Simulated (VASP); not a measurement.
# K2TiF6 (P-3m1) in VASP: notebook, part 2 of 2

VASP 6.6.1. Earlier steps stand in the parts before.

## 6. Single point, r2SCAN (14.83 Å³/atom)

This run uses another cell than the first one, of 14.83 Å³/atom.

The input, POSCAR:

```
K2TiF6
1.0
    5.7522702311      0.0000000000      0.0000000000
   -2.8761351155      4.9816121496      0.0000000000
    0.0000000000      0.0000000000      4.6568161070
K Ti F
2 1 6
Direct
    0.3333333333      0.6666666667      0.6985183417
    0.6666666667      0.3333333333      0.3014816583
    0.0000000000      0.0000000000      0.0000000000
    0.1561899784      0.8438100216      0.2247061376
    0.1561899784      0.3123799569      0.2247061376
    0.6876200431      0.8438100216      0.2247061376
    0.8438100216      0.1561899784      0.7752938624
    0.3123799569      0.1561899784      0.7752938624
    0.8438100216      0.6876200431      0.7752938624
```

The input, INCAR.step1:

```
SYSTEM = K2TiF6
PREC = Accurate
ENCUT = 520
ISMEAR = 0
SIGMA = 0.02
LREAL = .False.
LASPH = .True.
NELM = 60
NBANDS = 46
GGA = PE
ALGO = Normal
EDIFF = 1E-4
LWAVE = .True.
LCHARG = .False.
```

The input, INCAR.step2:

```
SYSTEM = K2TiF6
PREC = Accurate
ENCUT = 520
EDIFF = 1E-6
ISMEAR = 0
SIGMA = 0.02
LREAL = .False.
LASPH = .True.
NELM = 60
ALGO = Normal
ISIF = 2
LWAVE = .False.
LCHARG = .False.
METAGGA = R2SCAN
LMIXTAU = .True.
NBANDS = 46
ISTART = 1
```

The input, KPOINTS:

```
Automatic mesh
0
Gamma
  6 6 6
  0 0 0
```

Potentials or basis: VASP PAW PBE potentials, release 64 (K_sv, Ti_sv, F).

The run is started by

```console
cat potpaw_PBE.64/K_sv/POTCAR potpaw_PBE.64/Ti_sv/POTCAR potpaw_PBE.64/F/POTCAR > POTCAR
cp INCAR.step1 INCAR
mpirun -np 1 vasp_std > vasp.out
cp INCAR.step2 INCAR
mpirun -np 1 vasp_std > vasp.out
```

OUTCAR:

```text
SYSTEM = K2TiF6
   PREC = Accurate
   ENCUT = 520
   EDIFF = 1E-6
   ISMEAR = 0
   LREAL = .False.
   LASPH = .True.
   NELM = 60
   ISIF = 2
   METAGGA = R2SCAN
   ISTART = 1

 ion  position               nearest neighbor table
   1  0.333  0.667  0.699-   4 2.83   6 2.83   5 2.83   2 3.80   2 3.80   2 3.80
   2  0.667  0.333  0.301-   7 2.83   8 2.83   9 2.83   1 3.80   1 3.80   1 3.80
   3  0.000  0.000  0.000-   4 1.88   7 1.88   6 1.88   8 1.88   5 1.88   9 1.88
   4  0.156  0.844  0.225-   3 1.88   1 2.83
   5  0.156  0.312  0.225-   3 1.88   1 2.83
   6  0.688  0.844  0.225-   3 1.88   1 2.83
   7  0.844  0.156  0.775-   3 1.88   2 2.83
   8  0.312  0.156  0.775-   3 1.88   2 2.83
   9  0.844  0.688  0.775-   3 1.88   2 2.83

  LATTYP: Found a hexagonal cell.
 ALAT       =     5.7522702311
 C/A-ratio  =     0.8095614288

  Lattice vectors:

 A1 = (   5.7522702311,   0.0000000000,   0.0000000000)
 A2 = (  -2.8761351155,   4.9816121496,   0.0000000000)
 A3 = (   0.0000000000,   0.0000000000,   4.6568161070)

Analysis of symmetry for initial positions (statically):
=====================================================================
 Subroutine PRICEL returns:
 Original cell was already a primitive cell.

 Routine SETGRP: Setting up the symmetry group for a
 hexagonal supercell.

 Subroutine GETGRP returns: Found 12 space group operations
 (whereof 12 operations were pure point group operations)
 out of a pool of 24 trial point group operations.

The static configuration has the point symmetry D_3d.

Analysis of symmetry for dynamics (positions and initial velocities):
=====================================================================
 Subroutine PRICEL returns:
 Original cell was already a primitive cell.

 Routine SETGRP: Setting up the symmetry group for a
 hexagonal supercell.

 Subroutine GETGRP returns: Found 12 space group operations
 (whereof 12 operations were pure point group operations)
 out of a pool of 24 trial point group operations.

The dynamic configuration has the point symmetry D_3d.

 Subroutine INISYM returns: Found 12 space group operations
 (whereof 12 operations are pure point group operations),
 and found     1 'primitive' translations

----------------------------------------------------------------------------------------

                                     Primitive cell

  volume of cell :     133.4438

  direct lattice vectors                    reciprocal lattice vectors
     5.752270231  0.000000000  0.000000000     0.173844406  0.100369114  0.000000000
    -2.876135115  4.981612150  0.000000000     0.000000000  0.200738229  0.000000000
     0.000000000  0.000000000  4.656816107     0.000000000  0.000000000  0.214738993

  length of vectors
     5.752270231  5.752270231  4.656816107     0.200738229  0.200738229  0.214738993

  position of ions in fractional coordinates (direct lattice)
     0.333333333  0.666666667  0.698518342
     0.666666667  0.333333333  0.301481658
     0.000000000  0.000000000  0.000000000
     0.156189978  0.843810022  0.224706138
[... 40 lines left out ...]
 ===========================================

 Found     34 irreducible k-points:

 Following reciprocal coordinates:
            Coordinates               Weight
  0.000000  0.000000  0.000000      1.000000
  0.166667 -0.000000  0.000000      6.000000
  0.333333 -0.000000  0.000000      6.000000
  0.500000  0.000000  0.000000      3.000000
  0.166667  0.166667  0.000000      6.000000
  0.333333  0.166667  0.000000     12.000000
[... 16 lines left out ...]
  0.500000  0.000000  0.333333      6.000000
  0.166667  0.166667  0.333333     12.000000
 [... further k-points ...]
   k-points           NKPTS =     34   k-points in BZ     NKDIM =     34   number of bands    NBANDS=     46
   number of dos      NEDOS =    301   number of ions     NIONS =      9
   total plane-waves  NPLWV =  82944
   dimension x,y,z NGX =    48 NGY =   48 NGZ =   36
   dimension x,y,z NGXF=    96 NGYF=   96 NGZF=   72
   ions per type =               2   1   6
   NGX,Y,Z   is equivalent  to a cutoff of  13.87, 13.87, 12.85 a.u.
   NGXF,Y,Z  is equivalent  to a cutoff of  27.74, 27.74, 25.70 a.u.
 SYSTEM =  K2TiF6
   PREC   = accura    normal or accurate (medium, high low for compatibility)
   ISTART =      1    job   : 0-new  1-cont  2-samecut
   ICHARG =      0    charge: 1-file 2-atom 10-const
   ISPIN  =      1    spin polarized calculation?
   LNONCOLLINEAR =      F non collinear calculations
   LSORBIT =      F    spin-orbit coupling
   LASPH  =      T    aspherical Exc in radial PAW
   ENCUT  =  520.0 eV  38.22 Ry    6.18 a.u.  10.70 10.70  8.66*2*pi/ulx,y,z
   NELM   =     60;   NELMIN=  2; NELMDL=  0     # of ELM steps
   EDIFF  = 0.1E-05   stopping-criterion for ELM
   LREAL  =      F    real-space projection
[... 7 lines left out ...]
   TEBEG  =    0.0;   TEEND  =   0.0 temperature during run
   PSTRESS=    0.0 pullay stress
   NELECT =      72.0000    total number of electrons
   NUPDOWN=      -1.0000    fix difference up-down
   EMIN   =  10.00;   EMAX   =-10.00  energy-range for DOS
   EFERMI =   0.00;   METHOD = LEGACY
   ISMEAR =     0;   SIGMA  =   0.02  broadening in eV -4-tet -1-fermi 0-gaus
   EFERMI_NEDOS =   21; number of points for ismear=-14 and -15
   IALGO  =     38    algorithm
   IMIX   =      4    mixing-type and parameters
     AMIX     =   0.40;   BMIX     =  1.00
     AMIX_MAG =   1.60;   BMIX_MAG =  1.00
  volume/ion in A,a.u.               =      14.83       100.06
  Fermi-wavevector in a.u.,A,eV,Ry     =   1.332763  2.518557 24.167444  1.776257
  Thomas-Fermi vector in A             =   2.461673
   LORBIT       =      0    0 simple, 1 ext, 2 COOP (PROOUT), +10 PAW based schemes
   METAGGA = R2SCAN    functional components
   LHFCALC =     F    Hartree Fock is set to
   AEXX    =    0.0000 exact exchange contribution
   IVDW    =     0    specifies the selected vdW correction
   LEPSILON=     F    determine dielectric tensor
   LRPA    =     F    only Hartree local field effects (RPA)
 non-spin polarized calculation
 Gauss-broadening in eV      SIGMA  =   0.02
  energy-cutoff  :      520.00
  volume of cell :      133.44
 maximum number of plane-waves:      3641
 NGX is ok and might be reduce to    48
   NGX = 21   NGY = 21   NGZ = 17

 number of electron      71.9999964 magnetization

 Free energy of the ion-electron system (eV)
  ---------------------------------------------------
  ext. energy  EPLUGINS =         0.00000000
  ---------------------------------------------------
  free energy    TOTEN  =       -75.26732874 eV

  energy without entropy =      -75.26732874  energy(sigma->0) =      -75.26732874

 E-fermi :  -2.6578     XC(G=0):  -9.6563

 val. band max:       -2.9216709258   @ k =   0.1667  -0.0000   0.3333
 cond. band min:       2.5676868184   @ k =   0.0000   0.0000   0.0000
 fundamental gap:      5.4893577442
 Fermi energy:        -2.6577991663

 k-point     1 :       0.0000    0.0000    0.0000
  band No.  band energies     occupation
      1     -60.2342      2.00000
      2     -35.5418      2.00000
      3     -35.5418      2.00000
      4     -35.5034      2.00000
      5     -29.4092      2.00000
      6     -29.3609      2.00000
[... 1165 lines left out ...]
     45       9.3920      0.00000
     46       9.4842      0.00000

 [... further k-points ...]

------------------------ aborting loop because EDIFF is reached ----------------------------------------

  FORCE on cell =-STRESS in cart. coord.  units (eV):
  Direction    XX          YY          ZZ          XY          YZ          ZX
  --------------------------------------------------------------------------------------
  -------------------------------------------------------------------------------------
  Total       -0.3599833     -0.3599833     -0.4496030     -0.0000000     -0.0000000      0.0000000
  in kB       -4.3220989     -4.3220989     -5.3981073     -0.0000000     -0.0000000      0.0000000
  external PRESSURE =      -4.6807684 kB  Pullay stress =       0.0000000 kB

 VOLUME and BASIS-vectors are now :
 -----------------------------------------------------------------------------
  energy-cutoff  :      520.00
  volume of cell :      133.44
      direct lattice vectors                 reciprocal lattice vectors
     5.752270231  0.000000000  0.000000000     0.173844406  0.100369114  0.000000000
    -2.876135115  4.981612150  0.000000000     0.000000000  0.200738229  0.000000000
     0.000000000  0.000000000  4.656816107     0.000000000  0.000000000  0.214738993

 POSITION                                       TOTAL-FORCE (eV/Angst)
 -----------------------------------------------------------------------------------
     -0.00000      3.32107      3.25287        -0.000000      0.000000     -0.010888
      2.87614      1.66054      1.40394        -0.000000     -0.000000      0.010888
      0.00000      0.00000      0.00000        -0.000000      0.000000      0.000000
     -1.52846      4.20353      1.04642         0.114884     -0.066328      0.082757
     -0.00000      1.55616      1.04642         0.000000      0.132657      0.082757
      1.52846      4.20353      1.04642        -0.114884     -0.066328      0.082757
      4.40460      0.77808      3.61040        -0.114884      0.066328     -0.082757
      1.34767      0.77808      3.61040         0.114884      0.066328     -0.082757
      2.87614      3.42546      3.61040        -0.000000     -0.132657     -0.082757
 -----------------------------------------------------------------------------------
    total drift:                                0.000000     -0.000000     -0.000000

  FREE ENERGIE OF THE ION-ELECTRON SYSTEM (eV)
  ---------------------------------------------------
  free  energy   TOTEN  =       -75.2673287436 eV

  energy  without entropy=      -75.2673287436  energy(sigma->0) =      -75.26732874
```

Wall time 7.6 min (1 thread of Intel Xeon 6975P-C (Granite Rapids), shared host); peak memory 0.41 GiB.

What came out:

```
Free energy            : -75.2673 eV
Pressure               : -0.5 GPa
Largest force          : 0.156 eV/Å
Band gap on the k mesh : 5.49 eV (least direct gap 5.50 eV)
```

Forces in eV/Å, atoms in the order of the input:
```
K    0.000  0.000 -0.011
K    0.000  0.000  0.011
Ti   0.000  0.000  0.000
F    0.115 -0.066  0.083
F    0.000  0.133  0.083
F   -0.115 -0.066  0.083
F   -0.115  0.066 -0.083
F    0.115  0.066 -0.083
F    0.000 -0.133 -0.083
```

Stress tensor (GPa, compression positive):
```
-0.43  0.00  0.00
 0.00 -0.43  0.00
 0.00  0.00 -0.54
```

Levels at points of the mesh, in eV from the valence-band top:
```csv
k point,band 33,band 34,band 35,band 36,band 37,band 38,band 39,band 40
"(0.00, 0.00, 0.00)",-0.19,-0.07,-0.07,-0.01,5.49,5.54,5.54,8.28
"(0.50, 0.00, 0.00)",-0.28,-0.23,-0.18,-0.06,5.52,5.59,5.65,8.01
"(0.00, 0.00, 0.50)",-0.37,-0.17,-0.03,-0.03,5.53,5.53,5.55,8.22
"(0.50, 0.00, 0.50)",-0.40,-0.27,-0.24,-0.04,5.51,5.60,5.64,7.97
```

Caveat: the PAW data sets were made with another functional, which shifts forces and pressure a little. A k mesh can miss the band edges.

## 7. Single point, r2SCAN (15.26 Å³/atom)

This run uses another cell than the first one, of 15.26 Å³/atom.

The input, POSCAR:

```
K2TiF6
1.0
    5.7959551493      0.0000000000      0.0000000000
   -2.8979775746      5.0194443985      0.0000000000
    0.0000000000      0.0000000000      4.7204810351
K Ti F
2 1 6
Direct
    0.3333333333      0.6666666667      0.6963652019
    0.6666666667      0.3333333333      0.3036347981
    0.0000000000      0.0000000000      0.0000000000
    0.1551126275      0.8448873725      0.2221740668
    0.1551126275      0.3102252549      0.2221740668
    0.6897747451      0.8448873725      0.2221740668
    0.8448873725      0.1551126275      0.7778259332
    0.3102252549      0.1551126275      0.7778259332
    0.8448873725      0.6897747451      0.7778259332
```

The input, INCAR.step1:

```
ALGO     = Normal         # electronic algorithm
EDIFF    = 1E-4           # SCF threshold, eV
ENCUT    = 520            # plane-wave cutoff, eV
GGA      = PE             # functional
ISMEAR   = 0              # smearing method
LASPH    = T              # aspherical terms in the spheres
LCHARG   = F              # write CHGCAR
LREAL    = F              # projectors in reciprocal space
LWAVE    = T              # write WAVECAR
NBANDS   = 46             # bands
NELM     = 60             # most SCF steps
PREC     = Accurate       # precision mode
SIGMA    = 0.02           # smearing width, eV
```

The input, INCAR.step2:

```
ALGO     = Normal         # electronic algorithm
EDIFF    = 1E-7           # SCF threshold, eV
ENCUT    = 520            # plane-wave cutoff, eV
ISIF     = 2              # what is computed and relaxed
ISMEAR   = 0              # smearing method
ISTART   = 1            
LASPH    = T              # aspherical terms in the spheres
LCHARG   = T              # write CHGCAR
LELF     = T              # ELF
LMIXTAU  = T            
LREAL    = F              # projectors in reciprocal space
LVHAR    = T            
LWAVE    = F              # write WAVECAR
METAGGA  = R2SCAN         # meta-GGA
NBANDS   = 46             # bands
NELM     = 60             # most SCF steps
PREC     = Accurate       # precision mode
SIGMA    = 0.02           # smearing width, eV
```

The input, KPOINTS:

```
k-points
0
Gamma
  6 6 6
```

The run is started by

```console
cat potpaw_PBE.64/K_sv/POTCAR potpaw_PBE.64/Ti_sv/POTCAR potpaw_PBE.64/F/POTCAR > POTCAR
cp INCAR.step1 INCAR
mpirun -np 1 vasp_std > vasp.out
cp INCAR.step2 INCAR
mpirun -np 1 vasp_std > vasp.out
```

It took 9.7 min on 1 thread of Intel Xeon 6975P-C (Granite Rapids), shared host; peak memory 0.41 GiB.

The run converged. Its results:

* Free energy: -75.2401 eV
* Pressure: -1.2 GPa
* Largest force: 0.152 eV/Å
* Band gap on the k mesh: 5.48 eV (least direct gap 5.50 eV)

Forces on the atoms (eV/Å):
```
K    0.000  0.000 -0.007
K    0.000  0.000  0.007
Ti   0.000  0.000  0.000
F    0.107 -0.062  0.089
F    0.000  0.123  0.089
F   -0.107 -0.062  0.089
F   -0.107  0.062 -0.089
F    0.107  0.062 -0.089
F    0.000 -0.123 -0.089
```

Stress tensor (GPa, compression positive):
```
-1.19  0.00  0.00
 0.00 -1.19  0.00
 0.00  0.00 -1.30
```

Levels at points of the mesh, in eV from the valence-band top:
```
           k point  band 34  band 35  band 36  band 37  band 38  band 39
(0.00, 0.00, 0.00)    -0.06    -0.06    -0.02     5.48     5.54     5.54
(0.50, 0.00, 0.00)    -0.21    -0.19    -0.05     5.52     5.58     5.64
(0.00, 0.00, 0.50)    -0.15    -0.03    -0.03     5.53     5.53     5.54
(0.50, 0.00, 0.50)    -0.29    -0.22    -0.03     5.50     5.59     5.63
```

Caveat: the PAW data sets were made with another functional, which shifts forces and pressure a little.

## 8. The runs side by side

| cell | gap on the mesh (eV) | pressure (GPa) | largest force (eV/Å) |
| --- | --- | --- | --- |
| a = 5.648, b = 5.648, c = 4.549 Å, angles 90.0, 90.0, 120.0°, 9 atoms, atomic positions A | 5.50 | 1.6 | 0.15 |
| a = 5.701, b = 5.701, c = 4.603 Å, angles 90.0, 90.0, 120.0°, 9 atoms, atomic positions B | 5.49 | 0.4 | 0.15 |
| a = 5.752, b = 5.752, c = 4.657 Å, angles 90.0, 90.0, 120.0°, 9 atoms, atomic positions C | 5.49 | -0.5 | 0.16 |
| a = 5.796, b = 5.796, c = 4.720 Å, angles 90.0, 90.0, 120.0°, 9 atoms, atomic positions D | 5.48 | -1.2 | 0.15 |

Alike in all rows: task single point; level r2SCAN; potentials or basis VASP PAW PBE potentials, release 64 (K_sv, Ti_sv, F); no spin polarisation; k mesh 6 × 6 × 6; cutoff (eV) 520; smearing gaussian 0.02 eV.

Caveats: the PAW data sets were made with another functional, which shifts forces and pressure a little.

Absolute energies hang on the potentials; compare differences alone.
